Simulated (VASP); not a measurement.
**Relaxed cell of YSb: a test of cutoff and mesh**

How far does the relaxed cell of YSb depend on cutoff and k mesh? The starting structure is a measured crystal structure from the Crystallography Open Database.

Calculated with VASP 6.6.1; Kohn-Sham DFT with plane waves and PAW; PBEsol.

### Step 1. The starting structure

The structure is cubic, space group Fm-3m (No. 225). Conventional cell: a = 6.165 Å, b = 6.165 Å, c = 6.165 Å, α = 90.00°, β = 90.00°, γ = 90.00°. Nearest to Sb lie 6 Y at 3.08 Å. Nearest to Y lie 6 Sb at 3.08 Å. Farther neighbours are not listed.

Coordinates:

```xyz
2
Lattice="0.0000 3.0823 3.0823 3.0823 0.0000 3.0823 3.0823 3.0823 0.0000" Properties=species:S:1:pos:R:3 pbc="T T T"
Sb    0.0000    0.0000    0.0000
Y     3.0823    3.0823    3.0823
```

### Step 2. Reference relaxation

Contents of INCAR:

```
SYSTEM = YSb
PREC = Accurate
ENCUT = 450
EDIFF = 1E-06
NELM = 100
ISMEAR = 1
SIGMA = 0.1
LREAL = .FALSE.
ALGO = Normal
GGA = PS
NBANDS = 14
LORBIT = 11
LWAVE = .FALSE.
LCHARG = .FALSE.
KPAR = 2
IBRION = 2
NSW = 50
ISIF = 3
EDIFFG = -0.01
```

Contents of POSCAR:

```
YSb
1.0
    0.0000000000      3.0822500000      3.0822500000
    3.0822500000      0.0000000000      3.0822500000
    3.0822500000      3.0822500000      0.0000000000
Sb Y
1 1
Direct
    0.0000000000      0.0000000000      0.0000000000
    0.5000000000      0.5000000000      0.5000000000
```

Contents of KPOINTS:

```
Automatic mesh
0
Gamma
8 8 8
0 0 0
```

PAW data sets: Sb and Y_sv (PBE family, release 64).

Started as:

```bash
$ mpirun -np 2 vasp_std
```

Output:

```text
[banner, memory and clock lines left out]
running    2 mpi-ranks, on    1 nodes
 distrk:  each k-point on    1 cores,    2 groups
 distr:  one band on    1 cores,    1 groups

 POSCAR found type information on POSCAR SbY
 POSCAR found :  2 types and       2 ions
|                                                                             |
|               ----> ADVICE to this user running VASP <----                  |
|                                                                             |
|     You enforced a specific xc type in the INCAR file but a different       |
|     [... a line on the potential file left out ...]
|     I HOPE YOU KNOW WHAT YOU ARE DOING!                                     |
|                                                                             |

 LDA part: xc-table for (Slater+PW92), standard interpolation
 POSCAR, INCAR and KPOINTS ok, starting setup
 FFT: planning ... GRIDC
 FFT: planning ... GRID_SOFT
 FFT: planning ... GRID
 WAVECAR not read
 entering main loop
       N       E                     dE             d eps       ncg     rms          rms(c)
DAV:   1     0.470244444295E+02    0.47024E+02   -0.64058E+03   820   0.886E+02
DAV:   2    -0.105780321960E+02   -0.57602E+02   -0.54340E+02  1068   0.199E+02
DAV:   3    -0.145297296829E+02   -0.39517E+01   -0.39132E+01  1474   0.361E+01
DAV:   4    -0.145916959933E+02   -0.61966E-01   -0.61948E-01   938   0.473E+00
DAV:   5    -0.145930140323E+02   -0.13180E-02   -0.13180E-02  1180   0.607E-01    0.254E+01
DAV:   6    -0.138511067530E+02    0.74191E+00   -0.10480E+00   962   0.581E+00    0.183E+01
DAV:   7    -0.137989651766E+02    0.52142E-01   -0.67225E-01  1088   0.475E+00    0.400E+00
DAV:   8    -0.137738830417E+02    0.25082E-01   -0.18321E-01   908   0.264E+00    0.379E-01
DAV:   9    -0.137717422730E+02    0.21408E-02   -0.12126E-02   872   0.768E-01    0.170E-01
DAV:  10    -0.137717828302E+02   -0.40557E-04   -0.52289E-04  1036   0.181E-01    0.189E-01
DAV:  11    -0.137717927937E+02   -0.99635E-05   -0.83871E-05   998   0.845E-02    0.786E-02
DAV:  12    -0.137717900037E+02    0.27900E-05   -0.53871E-06  1034   0.198E-02    0.133E-02
DAV:  13    -0.137717892032E+02    0.80048E-06   -0.13764E-06   826   0.616E-03
   1 F= -.13771789E+02 E0= -.13771734E+02  d E =-.137718E+02
 curvature:   0.00 expect dE= 0.000E+00 dE for cont linesearch  0.000E+00
 trial: gam= 0.00000 g(F)=  0.913E-60 g(S)=  0.177E-01 ort = 0.000E+00 (trialstep = 0.100E+01)
 search vector abs. value=  0.177E-01
 bond charge predicted
       N       E                     dE             d eps       ncg     rms          rms(c)
DAV:   1    -0.138809363348E+02   -0.10915E+00   -0.20730E+00  1162   0.983E+00    0.242E+00
DAV:   2    -0.137972275821E+02    0.83709E-01   -0.20607E-01  1048   0.353E+00    0.133E+00
DAV:   3    -0.137699868565E+02    0.27241E-01   -0.12522E-01  1324   0.196E+00    0.118E+00
DAV:   4    -0.137740991567E+02   -0.41123E-02   -0.68005E-03   938   0.696E-01    0.351E-01
DAV:   5    -0.137743552689E+02   -0.25611E-03   -0.68837E-03  1328   0.381E-01    0.100E-01
DAV:   6    -0.137746000840E+02   -0.24482E-03   -0.44241E-04  1238   0.136E-01    0.480E-02
DAV:   7    -0.137746102807E+02   -0.10197E-04   -0.49910E-05   924   0.409E-02    0.356E-02
DAV:   8    -0.137746235963E+02   -0.13316E-04   -0.26230E-05   896   0.500E-02    0.152E-02
DAV:   9    -0.137746238829E+02   -0.28658E-06   -0.23009E-06   836   0.153E-02
   2 F= -.13774624E+02 E0= -.13774583E+02  d E =-.283468E-02
 trial-energy change:   -0.002835  1 .order   -0.002686   -0.017696    0.012324
 step:   0.5966(harm=  0.5895)  dis= 0.00000  next Energy=   -13.777100 (dE=-0.531E-02)
 bond charge predicted
       N       E                     dE             d eps       ncg     rms          rms(c)
DAV:   1    -0.137936389966E+02   -0.19015E-01   -0.32455E-01  1160   0.395E+00    0.959E-01
DAV:   2    -0.137811209755E+02    0.12518E-01   -0.38291E-02  1088   0.146E+00    0.558E-01
DAV:   3    -0.137763652242E+02    0.47558E-02   -0.20072E-02  1370   0.801E-01    0.486E-01
DAV:   4    -0.137770453156E+02   -0.68009E-03   -0.10996E-03   926   0.279E-01    0.171E-01
DAV:   5    -0.137770930439E+02   -0.47728E-04   -0.13623E-03  1364   0.166E-01    0.365E-02
DAV:   6    -0.137771208112E+02   -0.27767E-04   -0.62531E-05  1032   0.533E-02    0.181E-02
DAV:   7    -0.137771227333E+02   -0.19221E-05   -0.87071E-06  1096   0.153E-02    0.141E-02
DAV:   8    -0.137771230147E+02   -0.28139E-06   -0.19804E-06   930   0.136E-02
   3 F= -.13777123E+02 E0= -.13777088E+02  d E =-.533381E-02
 curvature:  -0.29 expect dE=-0.144E-06 dE for cont linesearch -0.144E-06
 trial: gam=-0.00523 g(F)=  0.114E-59 g(S)=  0.488E-06 ort = 0.930E-04 (trialstep = 0.919E+00)
 search vector abs. value=  0.113E-09
 reached required accuracy - stopping structural energy minimisation
```

Wall time 14 s (2 MPI ranks of Intel Xeon 6975P-C (Granite Rapids), shared host); peak memory 0.35 GiB; 28 s of CPU time.

The logs omit lines about the potential files and the build; timing stands in the text.

OUTCAR, selected parts (step 2):

```text
ion  position               nearest neighbor table
   1  0.000  0.000  0.000-   2 3.08   2 3.08   2 3.08   2 3.08   2 3.08   2 3.08
   2  0.500  0.500  0.500-   1 3.08   1 3.08   1 3.08   1 3.08   1 3.08   1 3.08

  LATTYP: Found a face centered cubic cell.
 ALAT       =     6.1645000000

 Subroutine GETGRP returns: Found 48 space group operations
 (whereof 48 operations were pure point group operations)

The static configuration has the point symmetry O_h .

 Found     29 irreducible k-points:

   k-points           NKPTS =     29   k-points in BZ     NKDIM =     29   number of bands    NBANDS=     14

   dimension x,y,z NGX =    30 NGY =   30 NGZ =   30
   dimension x,y,z NGXF=    60 NGYF=   60 NGZF=   60

   ENCUT  =  450.0 eV  33.07 Ry    5.75 a.u.   7.54  7.54  7.54*2*pi/ulx,y,z

   NELECT =      16.0000    total number of electrons

 k-points in reciprocal lattice and weights: Automatic mesh
   0.00000000  0.00000000  0.00000000       0.002
   0.12500000  0.00000000  0.00000000       0.016
   0.25000000  0.00000000  0.00000000       0.016
   0.37500000  0.00000000  0.00000000       0.016
   0.50000000  0.00000000  0.00000000       0.008
   0.12500000  0.12500000  0.00000000       0.012
   0.25000000  0.12500000  0.00000000       0.047
   0.37500000  0.12500000  0.00000000       0.047
   0.50000000  0.12500000  0.00000000       0.047
[...]
-0.37500000  0.50000000  0.12500000       0.023
  -0.25000000  0.50000000  0.25000000       0.012

 average (electrostatic) potential at core
       1 -86.0845       2 -35.3246

 E-fermi :   5.2436

 k-point     1 :       0.0000    0.0000    0.0000
  band No.  band energies     occupation
      1     -37.4094      2.00000
      2     -17.4034      2.00000
      3     -17.4034      2.00000
      4     -17.4034      2.00000
      5      -4.7199      2.00000
      6       6.0745     -0.00000
      7       6.0745     -0.00000
      8       6.0745     -0.00000
      9       6.3260     -0.00000
     10       6.3260     -0.00000
    ...

 k-point     2 :       0.1250    0.0000    0.0000
  band No.  band energies     occupation
    ...
      4     -17.4041      2.00000
      5      -4.5470      2.00000
      6       4.6209      2.00000
      7       5.1260      2.07015
      8       5.1260      2.07015
      9       6.5970     -0.00000
     10       6.5970     -0.00000
     11       6.8528     -0.00000
     12       8.1175      0.00000
     13       8.1175      0.00000
    ...

 k-point     3 :       0.2500    0.0000    0.0000
  band No.  band energies     occupation
    ...
      4     -17.4059      2.00000
      5      -4.0739      2.00000
      6       2.8969      2.00000
      7       4.2029      2.00000
      8       4.2029      2.00000
      9       7.1088     -0.00000
     10       7.1092     -0.00000
     11       7.1092     -0.00000
     12       9.7674      0.00000
     13       9.7674      0.00000
    ...

  Total       -0.0025980     -0.0025980     -0.0025980      0.0000000     -0.0000000     -0.0000000
  in kB       -0.0726133     -0.0726133     -0.0726133      0.0000000     -0.0000000     -0.0000000
  external PRESSURE =      -0.0726133 kB  Pullay stress =       0.0000000 kB

  energy-cutoff  :      450.00
  volume of cell :       57.32
      direct lattice vectors                 reciprocal lattice vectors
    -0.000000000  3.060314574  3.060314574    -0.163381897  0.163381897  0.163381897
     3.060314574 -0.000000000  3.060314574     0.163381897 -0.163381897  0.163381897
     3.060314574  3.060314574  0.000000000     0.163381897  0.163381897 -0.163381897

 POSITION                                       TOTAL-FORCE (eV/Angst)
 -----------------------------------------------------------------------------------
      0.00000      0.00000      0.00000         0.000000      0.000000      0.000000
      3.06031      3.06031      3.06031        -0.000000     -0.000000     -0.000000
 -----------------------------------------------------------------------------------
    total drift:                                0.000000     -0.000000      0.000000

  FREE ENERGIE OF THE ION-ELECTRON SYSTEM (eV)
  ---------------------------------------------------
  free  energy   TOTEN  =       -13.7771230147 eV

  energy  without entropy=      -13.7770188361  energy(sigma->0) =      -13.77708829

 reached required accuracy - stopping structural energy minimisation

 total charge
# of ion       s       p       d       f       tot
--------------------------------------------------
    1        1.118   1.458   0.014   0.000   2.590
    2        2.171   6.316   0.978   0.029   9.494
--------------------------------------------------
tot          3.289   7.775   0.992   0.029  12.085

[... 3 further parts left out ...]
```

CONTCAR:

```
YSb
   1.00000000000000
    -0.0000000000000000    3.0603145737583932    3.0603145737583932
     3.0603145737583932   -0.0000000000000000    3.0603145737583932
     3.0603145737583932    3.0603145737583932    0.0000000000000000
  Sb              Y
     1     1
Direct
     0.0000000000000000    0.0000000000000000    0.0000000000000000
     0.5000000000000000    0.5000000000000000    0.5000000000000000
```

The run shows no gap at this level; if that holds and bands cross the Fermi level widely, this k-mesh is coarse for it. The PAW data sets were made with PBE, which is usual practice but a small mismatch for other functionals. The run keeps the 48 symmetry operations of its start, so it cannot find a distortion of lower symmetry.

The reference relaxation ends at 28.661 Å³ an atom.

### Step 3. Relaxation with a cutoff of 200 eV

Against step 2 the input has ENCUT = 200.

INCAR, as its differences from that of step 2:

```diff
@@ -2,3 +2,3 @@
 PREC = Accurate
-ENCUT = 450
+ENCUT = 200
 EDIFF = 1E-06
```

POSCAR is that of step 2.

KPOINTS is that of step 2.

Started as:

```bash
$ mpirun -np 2 vasp_std
```

Output:

```text
[banner, memory and clock lines left out]
running    2 mpi-ranks, on    1 nodes
[...]
[... a notice as in an earlier step ...]

 LDA part: xc-table for (Slater+PW92), standard interpolation
 POSCAR, INCAR and KPOINTS ok, starting setup
[...]
entering main loop
       N       E                     dE             d eps       ncg     rms          rms(c)
DAV:   1     0.247349166665E+02    0.24735E+02   -0.43387E+03   868   0.500E+02
DAV:   2    -0.123049343049E+02   -0.37040E+02   -0.35262E+02  1156   0.134E+02
DAV:   3    -0.145413161705E+02   -0.22364E+01   -0.22203E+01  1268   0.241E+01
DAV:   4    -0.145932214890E+02   -0.51905E-01   -0.51897E-01  1002   0.340E+00
[...]
DAV:  11    -0.137681557571E+02   -0.60968E-04   -0.58922E-05   956   0.600E-02    0.709E-02
DAV:  12    -0.137681473379E+02    0.84192E-05   -0.43726E-06  1106   0.136E-02    0.696E-03
DAV:  13    -0.137681471689E+02    0.16904E-06   -0.12434E-06   786   0.563E-03
   1 F= -.13768147E+02 E0= -.13768093E+02  d E =-.137681E+02
[...]
DAV:  12    -0.137717160291E+02    0.16205E-05   -0.47199E-08   406   0.142E-03    0.709E-04
DAV:  13    -0.137717156548E+02    0.37433E-06   -0.13239E-08   406   0.757E-04
   2 F= -.13771716E+02 E0= -.13771660E+02  d E =-.356849E-02
 trial-energy change:   -0.003568  1 .order   -0.003263   -0.026095    0.019570
 step:   0.5812(harm=  0.5714)  dis= 0.00000  next Energy=   -13.775791 (dE=-0.764E-02)
[...]
N       E                     dE             d eps       ncg     rms          rms(c)
DAV:   1    -0.138030643138E+02   -0.31348E-01   -0.52301E-01  1184   0.493E+00    0.124E+00
DAV:   2    -0.137818015072E+02    0.21263E-01   -0.57124E-02  1174   0.163E+00    0.710E-01
DAV:   3    -0.137745505412E+02    0.72510E-02   -0.27363E-02  1320   0.905E-01    0.601E-01
DAV:   4    -0.137756747428E+02   -0.11242E-02   -0.13486E-03   950   0.282E-01    0.184E-01
[...]
DAV:  10    -0.137758221507E+02   -0.10646E-05   -0.13160E-07   406   0.287E-03    0.228E-03
DAV:  11    -0.137758251800E+02   -0.30293E-05   -0.14651E-07   406   0.306E-03    0.137E-03
DAV:  12    -0.137758249651E+02    0.21489E-06   -0.35155E-08   406   0.127E-03
   3 F= -.13775825E+02 E0= -.13775790E+02  d E =-.767780E-02
[...]
reached required accuracy - stopping structural energy minimisation
```

Wall time 5.2 s (2 MPI ranks); peak memory 0.25 GiB.

OUTCAR, selected parts (step 3):

```text
  Total       -0.0011257     -0.0011257     -0.0011257      0.0000000     -0.0000000     -0.0000000
  in kB       -0.0315872     -0.0315872     -0.0315872      0.0000000     -0.0000000     -0.0000000
  external PRESSURE =      -0.0315872 kB  Pullay stress =       0.0000000 kB

 POSITION                                       TOTAL-FORCE (eV/Angst)
 -----------------------------------------------------------------------------------
      0.00000      0.00000     -0.00000        -0.000000      0.000000      0.000000
      3.05630      3.05630      3.05630         0.000000     -0.000000     -0.000000
 -----------------------------------------------------------------------------------
    total drift:                                0.000000      0.000000      0.000000

  FREE ENERGIE OF THE ION-ELECTRON SYSTEM (eV)
  ---------------------------------------------------
  free  energy   TOTEN  =       -13.7758249651 eV

  energy  without entropy=      -13.7757214483  energy(sigma->0) =      -13.77579046

[... 2 parts as in an earlier step ...]

[... 2 further parts left out ...]
[key lines of the parts left out:]
E-fermi :   5.2807
```

The log as kept lacks single lines of electronic cycles.

With a cutoff of 200 eV the cell ends at 28.549 Å³ an atom, -0.39 % from the reference.

### Step 4. Relaxation with a 4×4×4 mesh

Against step 2 the input has a 4×4×4 mesh.

INCAR, as its differences from that of step 3:

```diff
@@ -2,3 +2,3 @@
 PREC = Accurate
-ENCUT = 200
+ENCUT = 450
 EDIFF = 1E-06
```

POSCAR is that of step 3.

Contents of KPOINTS:

```
Automatic mesh
0
Gamma
4 4 4
0 0 0
```

Started as:

```bash
$ mpirun -np 2 vasp_std
```

Output:

```text
[... set-up lines as in an earlier step ...]
 entering main loop
       N       E                     dE             d eps       ncg     rms          rms(c)
DAV:   1     0.466037657646E+02    0.46604E+02   -0.64531E+03   224   0.874E+02
DAV:   2    -0.106652922004E+02   -0.57269E+02   -0.54384E+02   298   0.209E+02
DAV:   3    -0.144863283686E+02   -0.38210E+01   -0.37939E+01   408   0.360E+01
DAV:   4    -0.145487896432E+02   -0.62461E-01   -0.62455E-01   256   0.483E+00
[...]
DAV:  11    -0.137369197552E+02    0.14955E-04   -0.19245E-04   236   0.120E-01    0.864E-02
DAV:  12    -0.137369171637E+02    0.25915E-05   -0.10427E-05   266   0.268E-02    0.134E-02
DAV:  13    -0.137369167352E+02    0.42855E-06   -0.63429E-06   292   0.141E-02
   1 F= -.13736917E+02 E0= -.13737397E+02  d E =-.137369E+02
[...]
N       E                     dE             d eps       ncg     rms          rms(c)
DAV:   1    -0.138166711596E+02   -0.79754E-01   -0.15051E+00   338   0.840E+00    0.206E+00
[...]
DAV:   9    -0.137391254316E+02    0.17330E-06   -0.27602E-06   230   0.169E-02
   2 F= -.13739125E+02 E0= -.13739604E+02  d E =-.220870E-02
 trial-energy change:   -0.002209  1 .order   -0.002015   -0.013001    0.008970
 step:   0.6044(harm=  0.5917)  dis= 0.00000  next Energy=   -13.740888 (dE=-0.397E-02)
[...]
N       E                     dE             d eps       ncg     rms          rms(c)
DAV:   1    -0.137530500184E+02   -0.13924E-01   -0.23284E-01   346   0.332E+00    0.819E-01
DAV:   2    -0.137434312773E+02    0.96187E-02   -0.24856E-02   318   0.117E+00    0.477E-01
DAV:   3    -0.137403242503E+02    0.31070E-02   -0.15291E-02   386   0.662E-01    0.417E-01
DAV:   4    -0.137408427254E+02   -0.51848E-03   -0.58255E-04   254   0.211E-01    0.145E-01
DAV:   5    -0.137408734610E+02   -0.30736E-04   -0.97209E-04   366   0.139E-01    0.236E-02
DAV:   6    -0.137408874292E+02   -0.13968E-04   -0.35618E-05   286   0.412E-02    0.159E-02
DAV:   7    -0.137408889965E+02   -0.15674E-05   -0.56582E-06   298   0.113E-02    0.121E-02
DAV:   8    -0.137408886786E+02    0.31798E-06   -0.26957E-06   260   0.159E-02
   3 F= -.13740889E+02 E0= -.13741356E+02  d E =-.397194E-02
[...]
reached required accuracy - stopping structural energy minimisation
```

The job ended after 7.4 s (2 MPI ranks; peak memory 0.33 GiB).

OUTCAR, selected parts (step 4):

```text
  Total        0.0022230      0.0022230      0.0022230      0.0000000      0.0000000     -0.0000000
  in kB        0.0619586      0.0619586      0.0619586      0.0000000      0.0000000     -0.0000000
  external PRESSURE =       0.0619586 kB  Pullay stress =       0.0000000 kB

 POSITION                                       TOTAL-FORCE (eV/Angst)
 -----------------------------------------------------------------------------------
      0.00000      0.00000      0.00000        -0.000000      0.000000     -0.000000
      3.06321      3.06321      3.06321         0.000000     -0.000000      0.000000
 -----------------------------------------------------------------------------------
    total drift:                                0.000000     -0.000000      0.000000

  FREE ENERGIE OF THE ION-ELECTRON SYSTEM (eV)
  ---------------------------------------------------
  free  energy   TOTEN  =       -13.7408886786 eV

  energy  without entropy=      -13.7422895460  energy(sigma->0) =      -13.74135563

[... 1 part as in an earlier step ...]

[... 3 further parts left out ...]
[key lines of the parts left out:]
E-fermi :   4.7949
```

With a 4×4×4 mesh the cell ends at 28.743 Å³ an atom, +0.28 % from the reference.

(Continued in part 2 of 2.)

[Lines on the potential files, build, host, timing and source positions are cut from VASP's logs without a mark.]

[Logs are printed without paths, hosts, clocks, repeated set-up lines and the standing remarks that a program may print on its own settings, such as how far it seeks lower states.]

[Hosts, paths, dates, database ids (printed as entryN), source tags and the programs' standing remarks are cut or masked in the printed files.]
